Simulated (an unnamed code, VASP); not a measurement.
# Cross-check of Fe (Iron-alpha) between VASP and the unnamed code, part 2 of 2

One calculation is typed for both programs; each brings its own data sets and cutoff. How far apart do they land?

VASP 6.6.1 and the unnamed code.

So far: The structure; VASP: relaxation of cell and atoms, r2SCAN.

## Step 3: unnamed code: relaxation of cell and atoms, r2SCAN

Level of this step: the unnamed code beside VASP: Kohn-Sham DFT, plane waves, r2SCAN (unnamed code).

The unnamed code runs on its default PAW (the set named soft_2) files.

The same cell, functional, mesh and smearing now go to the unnamed code, which takes its cutoff from its data sets.

input.yaml reads:

```yaml
crystal:
  lattice:
    - [-1.43325, 1.43325, 1.43325]
    - [1.43325, -1.43325, 1.43325]
    - [1.43325, 1.43325, -1.43325]
  atoms:
    - { symbol: Fe, position: [0.0, 0.0, 0.0], spin: 2.21 }
hamiltonian:
  xc: r2scan
  pseudopotentials: { kind: paw }
magnetization:
  spin_polarized: true
kpoints:
  mp_grid: { grid: [11, 11, 11] }
scf:
  occupations: { method: fermi_dirac, width: 0.05 }
relax:
  f_tol: 0.01
  max_steps: 60
  cell: { stress_tol: 0.05 }
output:
  forces: true
  stress: true
```

Run with:

```sh
> dft run input.yaml --threads 4 --pin off --max-ram 9216MiB --backend cpu --events-out ev --progress --plain --runs-dir out
```

Numbers of over 12 decimals in the logs are rounded to 6 here.

The log of the run:

```text
Engine: dft, aarch64-unknown-linux-gnu
Pseudopotentials: kind: paw
Pseudopotential: Fe, paw, valence charge 16, recommended cutoff 500 eV (meta_gga), Fe.paw
Functional definition: r2SCAN
  parameter k0 = 0.174
  parameter k1 = 0.065
  parameter a1 = 4.9479
  exchange = r2scan_x(k0 = k0, k1 = k1, a1 = a1)
  correlation = r2scan_c
Crystal: 1 atoms, lattice volume = 11.777 Å³
Basis set: ecut = 500 eV, 321 PW (Γ), exchange–correlation on 80×80×80 points (64 copies of the dense FFT grid, shifted against one another)
Bands: 14, of which v1, the nominal top of the filled ones, is band 8 counted from 1 (7 counted from 0)
Symmetry: 48 space group operations
Space group: Im-3m (ITA 229), of the structure as read, at distance tolerance 2.3e-5 Å
Magnetic group: BNS 229.140 (UNI 1642), of the structure as read, at distance tolerance 2.3e-5 Å
k-points: 56 of 1331
Non-local potential: Fe, projectors of the file, l = 0: 3, l = 1: 2, l = 2: 3, l = 3: 1
PAW form: soft (Blöchl's): semilocal exchange-correlation on the pseudo side does not see the compensation charge
PAW frozen core: Fe, regenerated for the run's functional (the file was generated under x = pbe(κ = 0.804, μ = 0.219515), c = pbe(β = 0.066725))
PAW one-centre angular grid: Fe, 590 points (default); XC on 160 Gauss nodes
Initial density: superposition of atomic densities (chi_scale 0.1, normalization cell)
Starting moments: Σ|m| = 2.21 μB on 1 of 1 site
Initial wavefunctions: pseudopotential atomic-orbital guess
Functional: x = r2scan, c = r2scan; τ floored in thin density (d = 2e-4 eV/Å³)
SCF iter   1: F=—  HF=-4485.576611 eV  |F-HF|=—  |Δ(HF+E_count)|=         —  Δρ=1.11e-1 (↑2.66e-2 ↓1.11e-1)  dr2=1.36e0  dr2_τ=6.52e-3  dr2_m=2.40e-1  M=2.234 μB ∫|m|=2.297 μB  β_m=1.00  ethr=3.10e-3  ⟨swp⟩=4.6  Hψ=7637  notcnv=0
Mixer restart at iter 1: flushing history
preconditioner: auto → none  [metal: Δε(μ)=0.046 eV  Ē_g=14.910 eV  σ=0.050 eV  W_gap=0.22  n_scr=0 (ndim 8)  ℏωp=30.6 eV  f_vac=0.000  D(μ)=0.83/eV (n_scr^D=12)]
SCF iter   2: F=—  HF=-4485.140280 eV  |F-HF|=—  |Δ(HF+E_count)|=   4.36e-1  Δρ=3.69e-2 (↑3.69e-2 ↓1.92e-2)  dr2=2.79e-2  dr2_τ=4.76e-3  dr2_m=7.56e-2  M=2.285 μB ∫|m|=2.463 μB  β_m=1.00  ethr=3.10e-3  ⟨swp⟩=3.1  Hψ=4045  notcnv=0  defer=121  κ⁻¹=1.0e0(r=1)
SCF iter   3: F=—  HF=-4485.525216 eV  |F-HF|=—  |Δ(HF+E_count)|=         —  Δρ=6.24e-2 (↑6.24e-2 ↓4.31e-2)  dr2=2.72e-2  dr2_τ=3.79e-3  dr2_m=2.96e-1  M=2.627 μB ∫|m|=2.871 μB  β_m=1.00  ethr=1.75e-4  ⟨swp⟩=2.8  Hψ=3368  notcnv=0  defer=122
Mixer restart at iter 3: flushing history
SCF iter   4: F=—  HF=-4485.502659 eV  |F-HF|=—  |Δ(HF+E_count)|=   2.26e-2  Δρ=8.65e-3 (↑8.65e-3 ↓4.09e-3)  dr2=4.48e-3  dr2_τ=4.29e-4  dr2_m=1.86e-3  M=2.628 μB ∫|m|=2.911 μB  β_m=1.00  ethr=1.70e-4  ⟨swp⟩=2.8  Hψ=3481  notcnv=0  defer=123  κ⁻¹=1.0e0(r=1)
SCF iter   5: F=—  HF=-4485.688831 eV  |F-HF|=—  |Δ(HF+E_count)|=   1.86e-1  Δρ=5.67e-3 (↑5.67e-3 ↓3.15e-3)  dr2=3.84e-3  dr2_τ=1.30e-4  dr2_m=2.67e-4  M=2.627 μB ∫|m|=2.930 μB  β_m=1.00  ethr=2.80e-5  ⟨swp⟩=2.3  Hψ=3232  notcnv=0  defer=127  κ⁻¹=2.8e-3(r=2)
SCF iter   6: F=—  HF=-4485.779914 eV  |F-HF|=—  |Δ(HF+E_count)|=   9.11e-2  Δρ=3.99e-3 (↑3.99e-3 ↓2.85e-3)  dr2=2.65e-3  dr2_τ=9.51e-5  dr2_m=6.71e-5  M=2.624 μB ∫|m|=2.937 μB  β_m=1.00  ethr=2.40e-5  ⟨swp⟩=2.1  Hψ=3051  notcnv=0  defer=127  κ⁻¹=3.8e-4(r=3)
SCF iter   7: F=—  HF=-4485.898735 eV  |F-HF|=—  |Δ(HF+E_count)|=   1.19e-1  Δρ=9.71e-4 (↑9.11e-4 ↓9.71e-4)  dr2=2.67e-4  dr2_τ=9.59e-6  dr2_m=8.66e-7  M=2.610 μB ∫|m|=2.953 μB  β_m=1.00  ethr=1.65e-5  ⟨swp⟩=3.0  Hψ=3931  notcnv=0  defer=127  κ⁻¹=2.2e-5(r=4)
SCF iter   8: F=—  HF=-4485.899121 eV  |F-HF|=—  |Δ(HF+E_count)|=   3.86e-4  Δρ=4.88e-4 (↑4.88e-4 ↓4.56e-4)  dr2=3.72e-5  dr2_τ=3.29e-6  dr2_m=1.22e-5  M=2.610 μB ∫|m|=2.952 μB  β_m=1.00  ethr=1.67e-6  ⟨swp⟩=2.0  Hψ=2970  notcnv=0  defer=125  κ⁻¹=1.8e-5(r=5)
SCF iter   9: F=—  HF=-4485.899193 eV  |F-HF|=—  |Δ(HF+E_count)|=   7.29e-5  Δρ=1.47e-4 (↑1.47e-4 ↓8.67e-5)  dr2=2.47e-6  dr2_τ=5.81e-8  dr2_m=3.43e-7  M=2.610 μB ∫|m|=2.952 μB  β_m=1.00  ethr=2.32e-7  ⟨swp⟩=2.1  Hψ=2456  notcnv=0  defer=125  κ⁻¹=1.4e-5(r=6)
SCF iter  10: F=—  HF=-4485.899223 eV  |F-HF|=—  |Δ(HF+E_count)|=   2.98e-5  Δρ=4.72e-5 (↑3.66e-5 ↓4.72e-5)  dr2=1.89e-7  dr2_τ=7.25e-9  dr2_m=7.22e-8  M=2.610 μB ∫|m|=2.951 μB  β_m=1.00  ethr=1.54e-8  ⟨swp⟩=2.2  Hψ=2518  notcnv=0  defer=125  κ⁻¹=5.7e-7(r=7)
SCF iter  11: F=—  HF=-4485.899236 eV  |F-HF|=—  |Δ(HF+E_count)|=   1.26e-5  Δρ=2.21e-5 (↑1.93e-5 ↓2.21e-5)  dr2=5.90e-8  dr2_τ=3.03e-9  dr2_m=3.51e-9  M=2.610 μB ∫|m|=2.951 μB  β_m=1.00  ethr=1.18e-9  ⟨swp⟩=2.5  Hψ=2561  notcnv=0  defer=125  κ⁻¹=1.5e-8(r=8)
SCF iter  12: F=—  HF=-4485.899237 eV  |F-HF|=—  |Δ(HF+E_count)|=   8.63e-7  Δρ=5.86e-6 (↑5.86e-6 ↓2.94e-6)  dr2=4.27e-9  dr2_τ=1.55e-10  dr2_m=5.46e-10  M=2.610 μB ∫|m|=2.951 μB  β_m=1.00  ethr=3.69e-10  ⟨swp⟩=2.0  Hψ=2479  notcnv=0  defer=125  κ⁻¹=4.7e-6(r=8)
SCF iter  13: F=—  HF=-4485.899237 eV  |F-HF|=—  |Δ(HF+E_count)|=   4.10e-7  Δρ=5.35e-6 (↑5.35e-6 ↓3.58e-6)  dr2=5.46e-9  dr2_τ=3.91e-11  dr2_m=1.25e-10  M=2.610 μB ∫|m|=2.951 μB  β_m=1.00  ethr=2.67e-11  ⟨swp⟩=2.6  Hψ=2572  notcnv=0  defer=125  κ⁻¹=1.1e-7(r=8)
SCF iter  14: F=-4485.899237 eV  HF=-4485.899237 eV  |F-HF|=4.07e-8  |Δ(HF+E_count)|=   3.11e-8  Δρ=8.64e-6 (↑4.76e-6 ↓8.64e-6)  dr2=1.39e-8  dr2_τ=6.49e-11  dr2_m=4.63e-10  M=2.610 μB ∫|m|=2.951 μB  ethr=2.67e-11  ⟨swp⟩=1.7  Hψ=4307  notcnv=0
SCF 1 converged in 14 iterations: F = -4485.899237 eV  dr2 = 1.39e-8
  greatest PAW one-centre occupation: 1.005 electrons in one spin orbital (limit 2), on the Fe atom at site 0 (counted from 0), in its partial waves of l = 1
relax step   1: F+E_penalty+E_count = -4485.89923714 eV  Δ(F+E_penalty+E_count) = +0.000e0 eV  max|allowed force component| = 0.000e0 eV/Å  Δτ_max = 0.0000 Å  P = -1.178 GPa  Ω = 11.777 Å³  (14 SCF iters, dr2 threshold 1.00e-7 eV, accepted)
[...]
relax step   2: F+E_penalty+E_count = -4485.89952355 eV  Δ(F+E_penalty+E_count) = -2.864e-4 eV  max|allowed force component| = 0.000e0 eV/Å  Δτ_max = 0.0000 Å  P = -0.343 GPa  Ω = 11.730 Å³  energy of the carried Pulay correction = +6.185e-5 eV  (8 SCF iters, dr2 threshold 1.00e-7 eV, accepted)
[...]
relax step   3: F+E_penalty+E_count = -4485.89956953 eV  Δ(F+E_penalty+E_count) = -4.597e-5 eV  max|allowed force component| = 0.000e0 eV/Å  Δτ_max = 0.0000 Å  P = +0.003 GPa  Ω = 11.710 Å³  energy of the carried Pulay correction = +8.724e-5 eV  (8 SCF iters, dr2 threshold 1.00e-7 eV, accepted)
[...]
relax step   4: F+E_penalty+E_count = -4485.89948049 eV  Δ(F+E_penalty+E_count) = +8.904e-5 eV  max|allowed force component| = 0.000e0 eV/Å  Δτ_max = 0.0000 Å  P = -0.003 GPa  Ω = 11.710 Å³  stress off target by 2.94e-3 GPa  SCF on the basis re-selected at this cell (its energy is not comparable with the rows above)  (10 SCF iters)
basis re-selected at this cell: Δ(F+E_penalty+E_count) = +8.904e-5 eV, ΔP = -0.006 GPa vs the last step (what re-selecting the basis moved, of the pressure what is left beyond the Pulay correction that the steps carried, after the strain that the cell walked since its last selection, with what the two solves' SCF thresholds leave and, on support functions, any second-order correction that the steps lacked; it is no measure of the basis error at this ecutwfc). This SCF's stress stands 2.94e-3 GPa from its target on what of the cell is left free (relax.cell.stress_tol is 5.00e-2 GPa) and its largest allowed force component is 0.00e0 eV/Å (relax.f_tol is 1.00e-2 eV/Å): [rest of the remark cut]
SCF converged after 10 iterations
Stability not checked: this state was not tested for a lower state beside it, because the mixer in use, unlike msr1, does not test its closes by its own steps (another_mixer; see scf.mixing.algorithm and scf.lower_state_search)
Magnetization: 2.6097 μB (9.3049 up, 6.6951 down)
Absolute magnetization: 2.9478 μB (∫|ρ↑−ρ↓|, with the PAW one-centre terms)
Spin contamination: 0.1263 ħ² per cell (⟨S²⟩ above its minimum at these occupations)
Per-site moments (μB) at R_I (Å): [(2.770152, 1.022086)]
Free energy (F): -4485.899480 eV
Harris-Foulkes:  -4485.899480 eV  (|F-HF|=0.00e0)
Internal energy: -4485.894160 eV  (E = F + TS)
E sigma→0 (E₀):  -4485.896820 eV
Entropy (-TS):   -0.005321 eV (-5.321 meV/atom)
Fermi energy:    17.834213 eV
--- Per-component energies (eV) ---
  E_band       = -243.188088
  E_kinetic    = 348.842220
  E_local      = -2104.291735  (includes V_loc(G=0)·N_el)
  E_nonlocal   = 223.181176
  E_hartree    = 883.317467
  E_xc         = -112.933855
  E_vxc        = -167.653229  (∫ρ·V_xc dr)
  E_paw        = -1379.282659  (= ΣΔE_a)
  E_vpaw       = -321.970949  (= ΣTr[D̂ρ^β])
  E_aug_tail   = 0.000252  (compensation charges beyond the density's cutoff)
  E_vtau       = 12.069220  (kinetic-family band-sum trace: ∫τ·v_τ [+ j·A + Jᵃ·Aᵃ] dr)
  E_ewald      = -2344.437550
  E_core_change = -0.289475  (= ΣΔE_core)
  E_smearing   = -0.005321  (= −TS)
  E_closure    = -0.000000  (closes the sum)
  Σ components = -4485.899480   (vs F -4485.899480, Δ=0.00e0)
--- Forces (eV/Å), atoms counted from 1 ---
  atom   1  Fe    -0.00000000     0.00000000     0.00000000
  max |Σ_I F_I| component: 2.51e-31 eV/Å
--- Stress (GPa, compression-positive) ---
       -0.002938      -0.000000       0.000000
        0.000000      -0.002938       0.000000
        0.000000       0.000000      -0.002938
  P = ⅓ Tr σ = -0.0029 GPa (-0.029 kbar)
--- Relaxed structure (3 steps of the walk, 3 accepted, 1 SCFs on fresh bases) ---
  F+E_penalty+E_count = -4485.89948049 eV   max|allowed force component| = 0.000e0 eV/Å   (the final SCF, on the basis selected at the relaxed cell)
  cell:  # Å, volume = 11.7103 Å³
    - [-1.430550, 1.430550, 1.430550]
    - [1.430550, -1.430550, 1.430550]
    - [1.430550, 1.430550, -1.430550]
  atoms:
    - { symbol: Fe, position: [0.0, 0.0, 0.0] }
```

It took 3.3 s on 4 threads of Arm Neoverse V2, shared host; peak memory 0.33 GiB; 11 s of CPU time.

## Step 4: Side by side

Known differences besides the potentials themselves: VASP keeps PBE cores, the unnamed code makes them for the functional; both relaxations stop at a tolerance, which leaves soft axes loose, and VASP keeps its plane-wave basis; the data sets hold 16 valence electrons in the unnamed code (default PAW (the set named soft_2) files) and 8 in VASP; the cutoff is 500 eV in the unnamed code and 520 eV in VASP; the unnamed code adds a Pulay correction to the stress that steers its cell, VASP none; site moments are counted in spheres of each program's own size. Total energies have different zeros and are not compared.

The two programs side by side:

| quantity | unnamed code | VASP | difference |
| --- | --- | --- | --- |
| volume (Å³) | 11.71 | 11.69 | +0.14 % |
| edge a after relaxation, in the typed setting (Å) | 2.478 | 2.477 | +0.05 % |
| total moment (μB) | 2.61 | 2.61 | 0.00 |
| moment on Fe1 (μB) | 2.77 | 2.68 | +0.09 |

The walks stopped with 0.00 GPa left in the unnamed code and -0.01 GPa in VASP; each walk ends within a tolerance, so the volume difference is uncertain by about these residues over the bulk modulus, most in soft cells.

## Step 5: Summary of results

| Property | Result |
| --- | --- |
| difference in volume (relaxation of cell and atoms, r2SCAN) | 0.14 % |

What this shows: The difference in volume is 0.14 % (relaxation of cell and atoms, r2SCAN), within the 1.2 % picked in this series as the mark of a large difference, as far as the stopping tolerances let one tell. Such differences can come from data sets, numerical settings and the points named under the comparisons, not from the functional's error against experiment.

[Lines on the potential files, build, host, timing and source positions are cut from VASP's logs without a mark.]

[Logs are printed without paths, hosts, clocks, repeated set-up lines and the standing remarks that a program may print on its own settings, such as how far it seeks lower states.]

[Hosts, paths, dates, database ids (printed as entryN), source tags and the programs' standing remarks are cut or masked in the printed files.]
